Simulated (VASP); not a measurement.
# InAg3 (Pm-3m) in VASP: further runs

The runs below take InAg3 through single point, with PBEsol.

Everything below comes from runs of VASP 6.6.1. Logs are shortened: lines on timing, memory, paths and dates and some standing lists are left out, and cuts for length are marked.

## (1) Starting point

It takes space group Pm-3m (No. 221, cubic). Conventional cell: a = 4.144 Å, b = 4.144 Å, c = 4.144 Å, α = 90.00°, β = 90.00°, γ = 90.00°. Around In (site symmetry m-3m) lie 12 Ag at 2.93 Å. Ag (site symmetry 4/mmm) has 8 Ag at 2.93 Å and 4 In at 2.93 Å as nearest neighbours.

## (2) Single point, PBEsol

The input, INCAR:

```
ALGO     = Normal         # electronic algorithm
EDIFF    = 1E-7           # SCF threshold, eV
ENCUT    = 520            # plane-wave cutoff, eV
GGA      = PS             # functional
ISIF     = 2              # what is computed and relaxed
ISMEAR   = 0              # smearing method
LASPH    = True           # aspherical terms in the spheres
LCHARG   = True           # write CHGCAR
LELF     = True           # ELF
LREAL    = False          # projectors in reciprocal space
LVHAR    = True         
LWAVE    = False          # write WAVECAR
NBANDS   = 31             # bands
NELM     = 80             # most SCF steps
PREC     = Accurate       # precision mode
SIGMA    = 0.15           # smearing width, eV
```

The input, KPOINTS:

```
k-points
0
Gamma
  4 4 4
```

The input, POSCAR:

```
InAg3
1.0
    4.1440000000      0.0000000000      0.0000000000
    0.0000000000      4.1440000000      0.0000000000
    0.0000000000      0.0000000000      4.1440000000
In Ag
1 3
Direct
   -0.0001091265     -0.0023411022      0.0014303133
   -0.0001646100      0.4976557742      0.5013906440
    0.4997999577     -0.0023215788      0.5013748236
    0.4997891445      0.4976923098      0.0013961519
```

Potentials or basis: VASP PAW PBE potentials, release 64 (In_d, Ag).

Run with:

```console
cat potpaw_PBE.64/In_d/POTCAR potpaw_PBE.64/Ag/POTCAR > POTCAR
mpirun -np 1 vasp_std > vasp.out
```

OUTCAR:

```text
EDIFF = 1E-7
   ENCUT = 520
   GGA = PS
   ISIF = 2
   ISMEAR = 0
   LASPH = True
   LREAL = False
   NELM = 80
   PREC = Accurate

 ion  position               nearest neighbor table
   1  1.000  0.998  0.001-   3 2.93   4 2.93   4 2.93   2 2.93   2 2.93   3 2.93   3 2.93   2 2.93
                             2 2.93   4 2.93   4 2.93   3 2.93
   2  1.000  0.498  0.501-   3 2.93   4 2.93   1 2.93   4 2.93   1 2.93   3 2.93   3 2.93   1 2.93
                             4 2.93   1 2.93   4 2.93   3 2.93
   3  0.500  0.998  0.501-   1 2.93   2 2.93   1 2.93   4 2.93   2 2.93   4 2.93   4 2.93   2 2.93
                             4 2.93   1 2.93   2 2.93   1 2.93
   4  0.500  0.498  0.001-   1 2.93   1 2.93   2 2.93   2 2.93   3 2.93   3 2.93   3 2.93   3 2.93
                             2 2.93   2 2.93   1 2.93   1 2.93

  LATTYP: Found a simple cubic cell.
 ALAT       =     4.1440000000

  Lattice vectors:

 A1 = (   4.1440000000,   0.0000000000,   0.0000000000)
 A2 = (   0.0000000000,   4.1440000000,   0.0000000000)
 A3 = (   0.0000000000,   0.0000000000,   4.1440000000)

Analysis of symmetry for initial positions (statically):
=====================================================================
 Subroutine PRICEL returns:
 Original cell was already a primitive cell.

 Routine SETGRP: Setting up the symmetry group for a
 simple cubic supercell.

 Subroutine GETGRP returns: Found  1 space group operations
 (whereof  1 operations were pure point group operations)
 out of a pool of 48 trial point group operations.

The static configuration has the point symmetry C_1 .

Analysis of symmetry for dynamics (positions and initial velocities):
=====================================================================
 Subroutine PRICEL returns:
 Original cell was already a primitive cell.

 Routine SETGRP: Setting up the symmetry group for a
 simple cubic supercell.

 Subroutine GETGRP returns: Found  1 space group operations
 (whereof  1 operations were pure point group operations)
 out of a pool of 48 trial point group operations.

The dynamic configuration has the point symmetry C_1 .

 Subroutine INISYM returns: Found  1 space group operations
 (whereof  1 operations are pure point group operations),
 and found     1 'primitive' translations

----------------------------------------------------------------------------------------

                                     Primitive cell

  volume of cell :      71.1638

  direct lattice vectors                    reciprocal lattice vectors
     4.144000000  0.000000000  0.000000000     0.241312741  0.000000000  0.000000000
     0.000000000  4.144000000  0.000000000     0.000000000  0.241312741  0.000000000
     0.000000000  0.000000000  4.144000000     0.000000000  0.000000000  0.241312741

  length of vectors
     4.144000000  4.144000000  4.144000000     0.241312741  0.241312741  0.241312741

  position of ions in fractional coordinates (direct lattice)
     0.999890874  0.997658898  0.001430313
     0.999835390  0.497655774  0.501390644
     0.499799958  0.997678421  0.501374824
     0.499789144  0.497692310  0.001396152

  ion indices of the primitive-cell ions
   primitive index   ion index
                 1           1
                 2           2
                 3           3
                 4           4

----------------------------------------------------------------------------------------

 KPOINTS: k-points

Automatic generation of k-mesh.
 Grid dimensions read from file:
 generate k-points for:    4    4    4

 Generating k-lattice:

  Cartesian coordinates                     Fractional coordinates (reciprocal lattice)
     0.060328185  0.000000000  0.000000000     0.250000000  0.000000000  0.000000000
     0.000000000  0.060328185  0.000000000     0.000000000  0.250000000  0.000000000
     0.000000000  0.000000000  0.060328185     0.000000000  0.000000000  0.250000000

  Length of vectors
     0.060328185  0.060328185  0.060328185

  Shift w.r.t. Gamma in fractional coordinates (k-lattice)
     0.000000000  0.000000000  0.000000000

 Subroutine IBZKPT returns following result:
 ===========================================

 Found     36 irreducible k-points:

 Following reciprocal coordinates:
            Coordinates               Weight
  0.000000  0.000000  0.000000      1.000000
  0.250000  0.000000  0.000000      2.000000
  0.000000  0.250000  0.000000      2.000000
  0.000000  0.000000  0.250000      2.000000
  0.500000  0.000000  0.000000      1.000000
  0.000000  0.500000  0.000000      1.000000
[... 16 lines left out ...]
  0.250000  0.250000  0.250000      2.000000
 -0.250000  0.250000  0.250000      2.000000
 [... further k-points ...]
   k-points           NKPTS =     36   k-points in BZ     NKDIM =     36   number of bands    NBANDS=     31
   number of dos      NEDOS =    301   number of ions     NIONS =      4
   total plane-waves  NPLWV =  32768
   dimension x,y,z NGX =    32 NGY =   32 NGZ =   32
   dimension x,y,z NGXF=    64 NGYF=   64 NGZF=   64
   ions per type =               1   3
   NGX,Y,Z   is equivalent  to a cutoff of  12.84, 12.84, 12.84 a.u.
   NGXF,Y,Z  is equivalent  to a cutoff of  25.68, 25.68, 25.68 a.u.
 SYSTEM =  unknown system
   PREC   = accura    normal or accurate (medium, high low for compatibility)
   ISTART =      0    job   : 0-new  1-cont  2-samecut
   ICHARG =      2    charge: 1-file 2-atom 10-const
   ISPIN  =      1    spin polarized calculation?
   LNONCOLLINEAR =      F non collinear calculations
   LSORBIT =      F    spin-orbit coupling
   LASPH  =      T    aspherical Exc in radial PAW
   ENCUT  =  520.0 eV  38.22 Ry    6.18 a.u.   7.71  7.71  7.71*2*pi/ulx,y,z
   NELM   =     80;   NELMIN=  2; NELMDL= -5     # of ELM steps
   EDIFF  = 0.1E-06   stopping-criterion for ELM
   LREAL  =      F    real-space projection
   EDIFFG = 0.1E-05   stopping-criterion for IOM
   NSW    =      0    number of steps for IOM
   IBRION =     -1    ionic relax: 0-MD 1-quasi-New 2-CG
   NFREE  =      0    steps in history (QN), initial steepest desc. (CG)
   ISIF   =      2    stress and relaxation
   ISYM   =      2    0-nonsym 1-usesym 2-fastsym
   POTIM  = 0.5000    time-step for ionic-motion
   TEBEG  =    0.0;   TEEND  =   0.0 temperature during run
   PSTRESS=    0.0 pullay stress
   NELECT =      46.0000    total number of electrons
   NUPDOWN=      -1.0000    fix difference up-down
   EMIN   =  10.00;   EMAX   =-10.00  energy-range for DOS
   EFERMI =   0.00;   METHOD = LEGACY
   ISMEAR =     0;   SIGMA  =   0.15  broadening in eV -4-tet -1-fermi 0-gaus
   EFERMI_NEDOS =   21; number of points for ismear=-14 and -15
   IALGO  =     38    algorithm
   IMIX   =      4    mixing-type and parameters
     AMIX     =   0.40;   BMIX     =  1.00
     AMIX_MAG =   1.60;   BMIX_MAG =  1.00
  volume/ion in A,a.u.               =      17.79       120.06
  Fermi-wavevector in a.u.,A,eV,Ry     =   1.415493  2.674894 27.260907  2.003620
  Thomas-Fermi vector in A             =   2.536926
   LORBIT       =      0    0 simple, 1 ext, 2 COOP (PROOUT), +10 PAW based schemes
   GGA     = PS    functional components
   LHFCALC =     F    Hartree Fock is set to
   AEXX    =    0.0000 exact exchange contribution
   IVDW    =     0    specifies the selected vdW correction
   LEPSILON=     F    determine dielectric tensor
   LRPA    =     F    only Hartree local field effects (RPA)
 non-spin polarized calculation
 Gauss-broadening in eV      SIGMA  =   0.15
  energy-cutoff  :      520.00
  volume of cell :       71.16
 maximum number of plane-waves:      1936
 NGX is ok and might be reduce to    32
   NGX = 15   NGY = 15   NGZ = 15

 number of electron      46.0000004 magnetization

 Free energy of the ion-electron system (eV)
  ---------------------------------------------------
  ext. energy  EPLUGINS =         0.00000000
  ---------------------------------------------------
  free energy    TOTEN  =       -13.15745785 eV

  energy without entropy =      -13.12621757  energy(sigma->0) =      -13.14183771

 E-fermi :   9.2731     XC(G=0): -12.2356

 val. band max:        9.2464003951   @ k =   0.0000   0.2500   0.5000
 cond. band min:       9.2774246403   @ k =  -0.2500   0.5000   0.2500
 fundamental gap:      0.0310242453
 Fermi energy:         9.2731431646

 k-point     1 :       0.0000    0.0000    0.0000
  band No.  band energies     occupation
      1      -5.4709      2.00000
      2      -5.4709      2.00000
      3      -5.4339      2.00000
      4      -5.4339      2.00000
      5      -5.4339      2.00000
      6      -0.2686      2.00000
[... 23 lines left out ...]
     30      17.3084      0.00000
     31      18.4723      0.00000

 k-point     2 :       0.2500    0.0000    0.0000
  band No.  band energies     occupation
      1      -5.4575      2.00000
      2      -5.4301      2.00000
      3      -5.4281      2.00000
      4      -5.4236      2.00000
      5      -5.4236      2.00000
      6       0.3170      2.00000
[... 23 lines left out ...]
     30      16.7294      0.00000
     31      17.2658      0.00000

 k-point     3 :       0.0000    0.2500    0.0000
  band No.  band energies     occupation
      1      -5.4575      2.00000
      2      -5.4301      2.00000
      3      -5.4281      2.00000
      4      -5.4236      2.00000
      5      -5.4236      2.00000
      6       0.3170      2.00000
[... 23 lines left out ...]
     30      16.7294      0.00000
     31      17.2658      0.00000

 k-point     4 :       0.0000    0.0000    0.2500
  band No.  band energies     occupation
      1      -5.4575      2.00000
      2      -5.4301      2.00000
      3      -5.4281      2.00000
      4      -5.4236      2.00000
      5      -5.4236      2.00000
      6       0.3170      2.00000
[... 635 lines left out ...]
     30      16.5866      0.00000
     31      17.2231      0.00000

 k-point    23 :       0.2500    0.2500    0.2500
  band No.  band energies     occupation
      1      -5.4358      2.00000
      2      -5.4358      2.00000
      3      -5.4284      2.00000
      4      -5.3939      2.00000
      5      -5.3939      2.00000
      6       1.2653      2.00000
[... 23 lines left out ...]
     30      17.9615      0.00000
     31      18.2247      0.00000

 k-point    24 :      -0.2500    0.2500    0.2500
  band No.  band energies     occupation
      1      -5.4358      2.00000
      2      -5.4358      2.00000
      3      -5.4284      2.00000
      4      -5.3939      2.00000
      5      -5.3939      2.00000
      6       1.2653      2.00000
[... 23 lines left out ...]
     30      17.9615      0.00000
     31      18.2247      0.00000

 [... further k-points ...]
[... 5 lines left out ...]
  --------------------------------------------------------------------------------------
  -------------------------------------------------------------------------------------
  Total        0.0079235      0.0076268      0.0077936     -0.0000072      0.0000539      0.0000046
  in kB        0.1783894      0.1717087      0.1754641     -0.0001622      0.0012124      0.0001031
  external PRESSURE =       0.1751874 kB  Pullay stress =       0.0000000 kB

 VOLUME and BASIS-vectors are now :
 -----------------------------------------------------------------------------
  energy-cutoff  :      520.00
  volume of cell :       71.16
      direct lattice vectors                 reciprocal lattice vectors
     4.144000000  0.000000000  0.000000000     0.241312741  0.000000000  0.000000000
     0.000000000  4.144000000  0.000000000     0.000000000  0.241312741  0.000000000
     0.000000000  0.000000000  4.144000000     0.000000000  0.000000000  0.241312741

 POSITION                                       TOTAL-FORCE (eV/Angst)
 -----------------------------------------------------------------------------------
      4.14355      4.13430      0.00593        -0.002063      0.000109     -0.000906
      4.14332      2.06229      2.07776        -0.000778      0.000222      0.000484
      2.07117      4.13438      2.07770         0.001338      0.000004      0.000726
      2.07113      2.06244      0.00579         0.001503     -0.000335     -0.000303
 -----------------------------------------------------------------------------------
    total drift:                                0.000008      0.000041     -0.000049

  FREE ENERGIE OF THE ION-ELECTRON SYSTEM (eV)
  ---------------------------------------------------
  free  energy   TOTEN  =       -13.1574578483 eV

  energy  without entropy=      -13.1262175651  energy(sigma->0) =      -13.14183771
```

Wall time 55 s (1 thread of AMD EPYC 7R13 (Zen 3), shared host); peak memory 0.18 GiB.

Results:

| Property | Result |
| --- | --- |
| Free energy | -13.1575 eV |
| Pressure | 0.0 GPa |
| Band gap on the k mesh | none (metal or under the smearing width) |

Forces in eV/Å, atoms in the order of the input:
```
In  -0.002  0.000 -0.001
Ag  -0.001  0.000  0.000
Ag   0.001  0.000  0.001
Ag   0.002  0.000  0.000
```

Caveat: the k mesh is coarse (spacing up to 0.38 Å⁻¹), so the values aren't converged; the PAW data sets were made with another functional, which shifts forces and pressure a little.

(Continued in part 2 of 2.)
